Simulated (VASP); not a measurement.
# Mg5Pd (P-62m) in VASP: further runs

The runs below take Mg5Pd through single point, with r2SCAN.

All numbers are computed with VASP 6.6.1; they aren't measurements. Logs are shortened: lines on timing, memory, paths and dates and some standing lists are left out, and cuts for length are marked.

## (1) The cell of the first run

Symmetry: P-62m, No. 189, hexagonal system. Conventional cell: a = 5.115 Å, b = 5.115 Å, c = 4.690 Å, α = 90.00°, β = 90.00°, γ = 120.00°. Mg (site symmetry m2m) has 10 Mg at 2.77 to 3.05 Å and 2 Pd at 2.84 Å within 3.7 Å. Within 3.9 Å of Mg (site symmetry -6) lie 9 Mg at 2.93 to 2.95 Å and 3 Pd at 2.95 Å. Within 3.7 Å of Pd (site symmetry -62m) lie 12 Mg at 2.84 to 2.95 Å.

## (2) Single point, r2SCAN

File POSCAR:

```
Mg5Pd
1.0
    5.1147882269      0.0000000000      0.0000000000
   -2.5573941135      4.4295371532      0.0000000000
    0.0000000000      0.0000000000      4.6897260611
Mg Pd
5 1
Direct
    0.3130350000      0.0000000000      0.5000000000
    0.6869650000      0.6869650000      0.5000000000
    0.0000000000      0.3130350000      0.5000000000
    0.3333333333      0.6666666667      0.0000000000
    0.6666666667      0.3333333333      0.0000000000
    0.0000000000      0.0000000000      0.0000000000
```

File INCAR.step1:

```
SYSTEM = Mg5Pd
  PREC = Accurate
  ENCUT = 520
  ISMEAR = 1
  SIGMA = 0.15
  LREAL = .False.
  LASPH = .True.
  NELM = 80
  NBANDS = 19
  GGA = PE
  ALGO = Normal
  EDIFF = 1E-4
  LWAVE = .True.
  LCHARG = .False.
```

File INCAR.step2:

```
SYSTEM = Mg5Pd
  PREC = Accurate
  ENCUT = 520
  EDIFF = 1E-6
  ISMEAR = 1
  SIGMA = 0.15
  LREAL = .False.
  LASPH = .True.
  NELM = 80
  ALGO = Normal
  ISIF = 2
  LWAVE = .False.
  LCHARG = .True.
  METAGGA = R2SCAN
  LMIXTAU = .True.
  LELF = .True.
  LVHAR = .True.
  NBANDS = 19
  ISTART = 1
```

File KPOINTS:

```
regular mesh
0
Gamma
  5 5 5
  0 0 0
```

Potentials or basis: VASP PAW PBE potentials, release 64 (Mg, Pd).

Launch:

```sh
$ cat potpaw_PBE.64/Mg/POTCAR potpaw_PBE.64/Pd/POTCAR > POTCAR
$ cp INCAR.step1 INCAR
$ mpirun -np 1 vasp_std > vasp.out
$ cp INCAR.step2 INCAR
$ mpirun -np 1 vasp_std > vasp.out
```

OUTCAR:

```text
SYSTEM = Mg5Pd
   PREC = Accurate
   ENCUT = 520
   EDIFF = 1E-6
   ISMEAR = 1
   LREAL = .False.
   LASPH = .True.
   NELM = 80
   ISIF = 2
   METAGGA = R2SCAN
   ISTART = 1

 ion  position               nearest neighbor table
   1  0.313  0.000  0.500-   2 2.77   3 2.77   6 2.84   6 2.84   4 2.93   4 2.93   5 2.93   5 2.93
                             3 3.05   2 3.05   2 3.05   3 3.05
   2  0.687  0.687  0.500-   1 2.77   3 2.77   6 2.84   6 2.84   4 2.93   4 2.93   5 2.93   5 2.93
                             1 3.05   3 3.05   3 3.05   1 3.05
   3  0.000  0.313  0.500-   1 2.77   2 2.77   6 2.84   6 2.84   5 2.93   5 2.93   4 2.93   4 2.93
                             1 3.05   2 3.05   2 3.05   1 3.05
   4  0.333  0.667  0.000-   2 2.93   2 2.93   1 2.93   1 2.93   3 2.93   3 2.93   5 2.95   6 2.95
                             6 2.95   5 2.95   5 2.95   6 2.95
   5  0.667  0.333  0.000-   3 2.93   3 2.93   1 2.93   1 2.93   2 2.93   2 2.93   4 2.95   6 2.95
                             6 2.95   4 2.95   4 2.95   6 2.95
   6  0.000  0.000  0.000-   1 2.84   1 2.84   2 2.84   2 2.84   3 2.84   3 2.84   5 2.95   4 2.95
                             5 2.95   4 2.95   5 2.95   4 2.95

  LATTYP: Found a hexagonal cell.
 ALAT       =     5.1147882269
 C/A-ratio  =     0.9168954516

  Lattice vectors:

 A1 = (   5.1147882269,   0.0000000000,   0.0000000000)
 A2 = (  -2.5573941135,   4.4295371532,   0.0000000000)
 A3 = (   0.0000000000,   0.0000000000,   4.6897260611)

Analysis of symmetry for initial positions (statically):
=====================================================================
 Subroutine PRICEL returns:
 Original cell was already a primitive cell.

 Routine SETGRP: Setting up the symmetry group for a
 hexagonal supercell.

 Subroutine GETGRP returns: Found 12 space group operations
 (whereof 12 operations were pure point group operations)
 out of a pool of 24 trial point group operations.

The static configuration has the point symmetry D_3h.

Analysis of symmetry for dynamics (positions and initial velocities):
=====================================================================
 Subroutine PRICEL returns:
 Original cell was already a primitive cell.

 Routine SETGRP: Setting up the symmetry group for a
 hexagonal supercell.

 Subroutine GETGRP returns: Found 12 space group operations
 (whereof 12 operations were pure point group operations)
 out of a pool of 24 trial point group operations.

The dynamic configuration has the point symmetry D_3h.

 Subroutine INISYM returns: Found 12 space group operations
 (whereof 12 operations are pure point group operations),
 and found     1 'primitive' translations

----------------------------------------------------------------------------------------

                                     Primitive cell

  volume of cell :     106.2511

  direct lattice vectors                    reciprocal lattice vectors
     5.114788227  0.000000000  0.000000000     0.195511516  0.112878611  0.000000000
    -2.557394114  4.429537153  0.000000000     0.000000000  0.225757221  0.000000000
     0.000000000  0.000000000  4.689726061     0.000000000  0.000000000  0.213232071

  length of vectors
     5.114788227  5.114788758  4.689726061     0.225757245  0.225757221  0.213232071

  position of ions in fractional coordinates (direct lattice)
     0.313035000  0.000000000  0.500000000
     0.686965000  0.686965000  0.500000000
     0.000000000  0.313035000  0.500000000
     0.333333333  0.666666667  0.000000000
     0.666666667  0.333333333  0.000000000
     0.000000000  0.000000000  0.000000000

  ion indices of the primitive-cell ions
   primitive index   ion index
                 1           1
                 2           2
                 3           3
                 4           4
                 5           5
                 6           6

----------------------------------------------------------------------------------------

 KPOINTS: regular mesh

Automatic generation of k-mesh.
 Grid dimensions read from file:
 generate k-points for:    5    5    5

 Generating k-lattice:

  Cartesian coordinates                     Fractional coordinates (reciprocal lattice)
     0.039102303  0.022575722  0.000000000     0.200000000 -0.000000000  0.000000000
     0.000000000  0.045151444  0.000000000     0.000000000  0.200000000  0.000000000
     0.000000000  0.000000000  0.042646414     0.000000000  0.000000000  0.200000000

  Length of vectors
     0.045151449  0.045151444  0.042646414

  Shift w.r.t. Gamma in fractional coordinates (k-lattice)
     0.000000000  0.000000000  0.000000000

 Subroutine IBZKPT returns following result:
 ===========================================

 Found     15 irreducible k-points:

 Following reciprocal coordinates:
            Coordinates               Weight
  0.000000  0.000000  0.000000      1.000000
  0.200000 -0.000000  0.000000      6.000000
  0.400000 -0.000000  0.000000      6.000000
  0.200000  0.200000  0.000000      6.000000
  0.400000  0.200000  0.000000      6.000000
  0.000000  0.000000  0.200000      2.000000
  0.200000 -0.000000  0.200000     12.000000
  0.400000 -0.000000  0.200000     12.000000
  0.200000  0.200000  0.200000     12.000000
  0.400000  0.200000  0.200000     12.000000
  0.000000  0.000000  0.400000      2.000000
  0.200000 -0.000000  0.400000     12.000000
  0.400000 -0.000000  0.400000     12.000000
  0.200000  0.200000  0.400000     12.000000
  0.400000  0.200000  0.400000     12.000000
   k-points           NKPTS =     15   k-points in BZ     NKDIM =     15   number of bands    NBANDS=     19
   number of dos      NEDOS =    301   number of ions     NIONS =      6
   total plane-waves  NPLWV =  57600
   dimension x,y,z NGX =    40 NGY =   40 NGZ =   36
   dimension x,y,z NGXF=    80 NGYF=   80 NGZF=   72
   ions per type =               5   1
   NGX,Y,Z   is equivalent  to a cutoff of  13.00, 13.00, 12.76 a.u.
   NGXF,Y,Z  is equivalent  to a cutoff of  26.00, 26.00, 25.52 a.u.
 SYSTEM =  Mg5Pd
   PREC   = accura    normal or accurate (medium, high low for compatibility)
   ISTART =      1    job   : 0-new  1-cont  2-samecut
   ICHARG =      0    charge: 1-file 2-atom 10-const
   ISPIN  =      1    spin polarized calculation?
   LNONCOLLINEAR =      F non collinear calculations
   LSORBIT =      F    spin-orbit coupling
   LASPH  =      T    aspherical Exc in radial PAW
   ENCUT  =  520.0 eV  38.22 Ry    6.18 a.u.   9.51  9.51  8.72*2*pi/ulx,y,z
   NELM   =     80;   NELMIN=  2; NELMDL=  0     # of ELM steps
   EDIFF  = 0.1E-05   stopping-criterion for ELM
   LREAL  =      F    real-space projection
   EDIFFG = 0.1E-04   stopping-criterion for IOM
   NSW    =      0    number of steps for IOM
   IBRION =     -1    ionic relax: 0-MD 1-quasi-New 2-CG
   NFREE  =      0    steps in history (QN), initial steepest desc. (CG)
   ISIF   =      2    stress and relaxation
   ISYM   =      2    0-nonsym 1-usesym 2-fastsym
   POTIM  = 0.5000    time-step for ionic-motion
   TEBEG  =    0.0;   TEEND  =   0.0 temperature during run
   PSTRESS=    0.0 pullay stress
   NELECT =      20.0000    total number of electrons
   NUPDOWN=      -1.0000    fix difference up-down
   EMIN   =  10.00;   EMAX   =-10.00  energy-range for DOS
   EFERMI =   0.00;   METHOD = LEGACY
   ISMEAR =     1;   SIGMA  =   0.15  broadening in eV -4-tet -1-fermi 0-gaus
   EFERMI_NEDOS =   21; number of points for ismear=-14 and -15
   IALGO  =     38    algorithm
   IMIX   =      4    mixing-type and parameters
     AMIX     =   0.40;   BMIX     =  1.00
     AMIX_MAG =   1.60;   BMIX_MAG =  1.00
  volume/ion in A,a.u.               =      17.71       119.50
  Fermi-wavevector in a.u.,A,eV,Ry     =   0.938225  1.772988 11.976748  0.880266
  Thomas-Fermi vector in A             =   2.065415
   LORBIT       =      0    0 simple, 1 ext, 2 COOP (PROOUT), +10 PAW based schemes
   METAGGA = R2SCAN    functional components
   LHFCALC =     F    Hartree Fock is set to
   AEXX    =    0.0000 exact exchange contribution
   IVDW    =     0    specifies the selected vdW correction
   LEPSILON=     F    determine dielectric tensor
   LRPA    =     F    only Hartree local field effects (RPA)
 non-spin polarized calculation
 Methfessel and Paxton  Order N= 1 SIGMA  =   0.15
  energy-cutoff  :      520.00
  volume of cell :      106.25
 maximum number of plane-waves:      2891
 NGX is ok and might be reduce to    40
   NGX = 19   NGY = 19   NGZ = 17

 number of electron      20.0000005 magnetization

 Free energy of the ion-electron system (eV)
  ---------------------------------------------------
  ext. energy  EPLUGINS =         0.00000000
  ---------------------------------------------------
  free energy    TOTEN  =       -44.96445612 eV

  energy without entropy =      -44.96159784  energy(sigma->0) =      -44.96350336

 E-fermi :   4.5627     XC(G=0): -10.4566

 val. band max:        4.5550026705   @ k =   0.4000  -0.0000   0.0000
 cond. band min:       4.7076286578   @ k =   0.0000   0.0000   0.2000
 fundamental gap:      0.1526259874
 Fermi energy:         4.5626748393

 k-point     1 :       0.0000    0.0000    0.0000
  band No.  band energies     occupation
      1      -3.6060      2.00000
      2       0.5110      2.00000
      3       0.9592      2.00000
      4       0.9592      2.00000
      5       1.4214      2.00000
      6       1.4214      2.00000
[... 11 lines left out ...]
     18      10.6337      0.00000
     19      11.2057      0.00000

 k-point     2 :       0.2000   -0.0000    0.0000
  band No.  band energies     occupation
      1      -3.2737      2.00000
      2       0.4562      2.00000
      3       0.6572      2.00000
      4       1.0840      2.00000
      5       1.2908      2.00000
      6       1.4026      2.00000
[... 11 lines left out ...]
     18      10.2268      0.00000
     19      10.6718      0.00000

 k-point     3 :       0.4000   -0.0000    0.0000
  band No.  band energies     occupation
      1      -2.3035      2.00000
      2      -0.7939      2.00000
      3       0.4894      2.00000
      4       1.1424      2.00000
      5       1.3726      2.00000
      6       1.3946      2.00000
[... 11 lines left out ...]
     18      10.2319      0.00000
     19      10.9084      0.00000

 k-point     4 :       0.2000    0.2000    0.0000
  band No.  band energies     occupation
      1      -2.6209      2.00000
      2       0.0746      2.00000
      3       0.1513      2.00000
      4       1.1924      2.00000
      5       1.2109      2.00000
      6       1.3486      2.00000
[... 11 lines left out ...]
     18      10.6437      0.00000
     19      11.3354      0.00000

 k-point     5 :       0.4000    0.2000    0.0000
  band No.  band energies     occupation
      1      -1.4537      2.00000
      2      -1.2930      2.00000
      3      -0.0847      2.00000
      4       1.1617      2.00000
      5       1.2110      2.00000
      6       1.2980      2.00000
[... 11 lines left out ...]
     18      11.5954      0.00000
     19      12.4146      0.00000
[... 136 lines left out ...]
      2      -0.7559      2.00000
      3       0.9298      2.00000
      4       1.0733      2.00000
      5       1.1249      2.00000
      6       1.2145      2.00000
[... 11 lines left out ...]
     18       9.9855      0.00000
     19      10.5462      0.00000

 k-point    13 :       0.4000   -0.0000    0.4000
  band No.  band energies     occupation
      1      -1.2069      2.00000
      2      -0.1488      2.00000
      3       0.3368      2.00000
      4       0.8259      2.00000
      5       1.0380      2.00000
      6       1.4536      2.00000
[... 11 lines left out ...]
     18      11.9923      0.00000
     19      12.6590      0.00000

 k-point    14 :       0.2000    0.2000    0.4000
  band No.  band energies     occupation
      1      -1.4959      2.00000
      2      -0.2324      2.00000
      3       0.6205      2.00000
      4       0.8830      2.00000
      5       0.9646      2.00000
      6       1.4150      2.00000
[... 11 lines left out ...]
     18      11.5962      0.00000
     19      12.5046      0.00000

 k-point    15 :       0.4000    0.2000    0.4000
  band No.  band energies     occupation
      1      -0.4935      2.00000
      2      -0.3011      2.00000
      3       0.6197      2.00000
      4       0.6212      2.00000
      5       0.7185      2.00000
      6       1.3528      2.00000
[... 11 lines left out ...]
     18      12.3731      0.00000
     19      12.7261      0.00000

------------------------ aborting loop because EDIFF is reached ----------------------------------------

  FORCE on cell =-STRESS in cart. coord.  units (eV):
  Direction    XX          YY          ZZ          XY          YZ          ZX
  --------------------------------------------------------------------------------------
  -------------------------------------------------------------------------------------
  Total        3.9369739      3.9369749      4.1798213     -0.0000000      0.0000000      0.0000000
  in kB       59.3662521     59.3662686     63.0281866     -0.0000000      0.0000000      0.0000000
  external PRESSURE =      60.5869024 kB  Pullay stress =       0.0000000 kB

 VOLUME and BASIS-vectors are now :
 -----------------------------------------------------------------------------
  energy-cutoff  :      520.00
  volume of cell :      106.25
      direct lattice vectors                 reciprocal lattice vectors
     5.114788227  0.000000000  0.000000000     0.195511516  0.112878611  0.000000000
    -2.557394114  4.429537153  0.000000000     0.000000000  0.225757221  0.000000000
     0.000000000  0.000000000  4.689726061     0.000000000  0.000000000  0.213232071

 POSITION                                       TOTAL-FORCE (eV/Angst)
 -----------------------------------------------------------------------------------
      1.60111      0.00000      2.34486         0.174205      0.000000      0.000000
      1.75684      3.04294      2.34486        -0.087102     -0.150866      0.000000
     -0.80055      1.38660      2.34486        -0.087102      0.150866      0.000000
     -0.00000      2.95302      0.00000         0.000000     -0.000000      0.000000
      2.55739      1.47651      0.00000        -0.000000      0.000000      0.000000
      0.00000      0.00000      0.00000        -0.000000      0.000000      0.000000
 -----------------------------------------------------------------------------------
    total drift:                               -0.000008     -0.000012     -0.000000

  FREE ENERGIE OF THE ION-ELECTRON SYSTEM (eV)
  ---------------------------------------------------
  free  energy   TOTEN  =       -44.9644561196 eV

  energy  without entropy=      -44.9615978366  energy(sigma->0) =      -44.96350336
```

Wall time 3.4 min (1 thread of Intel Xeon Platinum 8259CL at 2.50GHz (Skylake/Cascade Lake), shared host); peak memory 0.25 GiB.

What came out:

```
Free energy            : -44.9645 eV
Pressure               : 6.1 GPa
Largest force          : 0.174 eV/Å
Band gap on the k mesh : zero (band 10 reaches 5.48 eV, above the bottom of band 11 at 3.31 eV)
```

Forces in eV/Å, atoms in the order of the input:
```
Mg   0.174  0.000  0.000
Mg  -0.087 -0.151  0.000
Mg  -0.087  0.151  0.000
Mg   0.000  0.000  0.000
Mg   0.000  0.000  0.000
Pd   0.000  0.000  0.000
```

Stress tensor (GPa, compression positive):
```
5.94 0.00 0.00
0.00 5.94 0.00
0.00 0.00 6.30
```

Caveat: the PAW data sets were made with another functional, which shifts forces and pressure a little.

## (3) Single point, r2SCAN

This run uses another cell than the first one, of 18.22 Å³/atom, 1.029 times its volume.

POSCAR: that of step 2 with these lines changed.

```diff
@@ -2,5 +2,5 @@
 1.0
-    5.1147882269      0.0000000000      0.0000000000
-   -2.5573941135      4.4295371532      0.0000000000
-    0.0000000000      0.0000000000      4.6897260611
+    5.1637365430      0.0000000000      0.0000000000
+   -2.5818682715      4.4719276442      0.0000000000
+    0.0000000000      0.0000000000      4.7346065495
 Mg Pd
```

File INCAR.step1:

```
SYSTEM = Mg5Pd
PREC = Accurate
ENCUT = 520
ISMEAR = 1
SIGMA = 0.15
LREAL = .False.
LASPH = .True.
NELM = 100
NBANDS = 19
GGA = PE
ALGO = Normal
EDIFF = 1E-4
LWAVE = .True.
LCHARG = .False.
```

File INCAR.step2:

```
SYSTEM = Mg5Pd
PREC = Accurate
ENCUT = 520
EDIFF = 1E-6
ISMEAR = 1
SIGMA = 0.15
LREAL = .False.
LASPH = .True.
NELM = 100
ALGO = Normal
ISIF = 2
LWAVE = .False.
LCHARG = .False.
METAGGA = R2SCAN
LMIXTAU = .True.
NBANDS = 19
ISTART = 1
```

KPOINTS is that of step 2.

Potentials or basis: VASP PAW PBE potentials, release 64 (Mg, Pd).

Launch:

```sh
$ cat potpaw_PBE.64/Mg/POTCAR potpaw_PBE.64/Pd/POTCAR > POTCAR
$ cp INCAR.step1 INCAR
$ mpirun -np 1 vasp_std > vasp.out
$ cp INCAR.step2 INCAR
$ mpirun -np 1 vasp_std > vasp.out
```

OUTCAR:

```text
SYSTEM = Mg5Pd
   PREC = Accurate
   ENCUT = 520
   EDIFF = 1E-6
   ISMEAR = 1
   LREAL = .False.
   LASPH = .True.
   NELM = 100
   ISIF = 2
   METAGGA = R2SCAN
   ISTART = 1

 ion  position               nearest neighbor table
   1  0.313  0.000  0.500-   3 2.80   2 2.80   6 2.87   6 2.87   4 2.96   4 2.96   5 2.96   5 2.96
                             3 3.08   2 3.08   3 3.08   2 3.08
   2  0.687  0.687  0.500-   1 2.80   3 2.80   6 2.87   6 2.87   4 2.96   4 2.96   5 2.96   5 2.96
                             1 3.08   3 3.08   3 3.08   1 3.08
[... 535 lines left out ...]
  Total        2.6001222      2.6001230      2.7110987      0.0000000      0.0000000      0.0000000
  in kB       38.1032141     38.1032247     39.7295061      0.0000000      0.0000000      0.0000000
  external PRESSURE =      38.6453150 kB  Pullay stress =       0.0000000 kB

 VOLUME and BASIS-vectors are now :
 -----------------------------------------------------------------------------
  energy-cutoff  :      520.00
  volume of cell :      109.33
      direct lattice vectors                 reciprocal lattice vectors
     5.163736543  0.000000000  0.000000000     0.193658215  0.111808607  0.000000000
    -2.581868271  4.471927644  0.000000000     0.000000000  0.223617214  0.000000000
     0.000000000  0.000000000  4.734606549     0.000000000  0.000000000  0.211210792

 POSITION                                       TOTAL-FORCE (eV/Angst)
 -----------------------------------------------------------------------------------
      1.61643      0.00000      2.36730         0.135494     -0.000000      0.000000
      1.77365      3.07206      2.36730        -0.067747     -0.117341      0.000000
     -0.80822      1.39987      2.36730        -0.067747      0.117341      0.000000
     -0.00000      2.98129      0.00000         0.000000     -0.000000      0.000000
      2.58187      1.49064      0.00000         0.000000     -0.000000      0.000000
      0.00000      0.00000      0.00000         0.000000     -0.000000      0.000000
 -----------------------------------------------------------------------------------
    total drift:                               -0.000004     -0.000005     -0.000000

  FREE ENERGIE OF THE ION-ELECTRON SYSTEM (eV)
  ---------------------------------------------------
  free  energy   TOTEN  =       -45.0597319908 eV

  energy  without entropy=      -45.0574381140  energy(sigma->0) =      -45.05896737
```

It took 2.6 min on 1 thread of Intel Xeon Platinum 8259CL at 2.50GHz (Skylake/Cascade Lake), shared host; peak memory 0.25 GiB.

Results:

- Free energy: -45.0597 eV
- Pressure: 3.9 GPa
- Largest force: 0.135 eV/Å
- Band gap on the k mesh: zero (band 10 reaches 5.28 eV, above the bottom of band 11 at 3.12 eV)

Forces on the atoms (eV/Å):
```
Mg   0.135  0.000  0.000
Mg  -0.068 -0.117  0.000
Mg  -0.068  0.117  0.000
Mg   0.000  0.000  0.000
Mg   0.000  0.000  0.000
Pd   0.000  0.000  0.000
```

Stress tensor (GPa, compression positive):
```
3.81 0.00 0.00
0.00 3.81 0.00
0.00 0.00 3.97
```

Caveat: the PAW data sets were made with another functional, which shifts forces and pressure a little.

(Continued in part 2 of 2.)
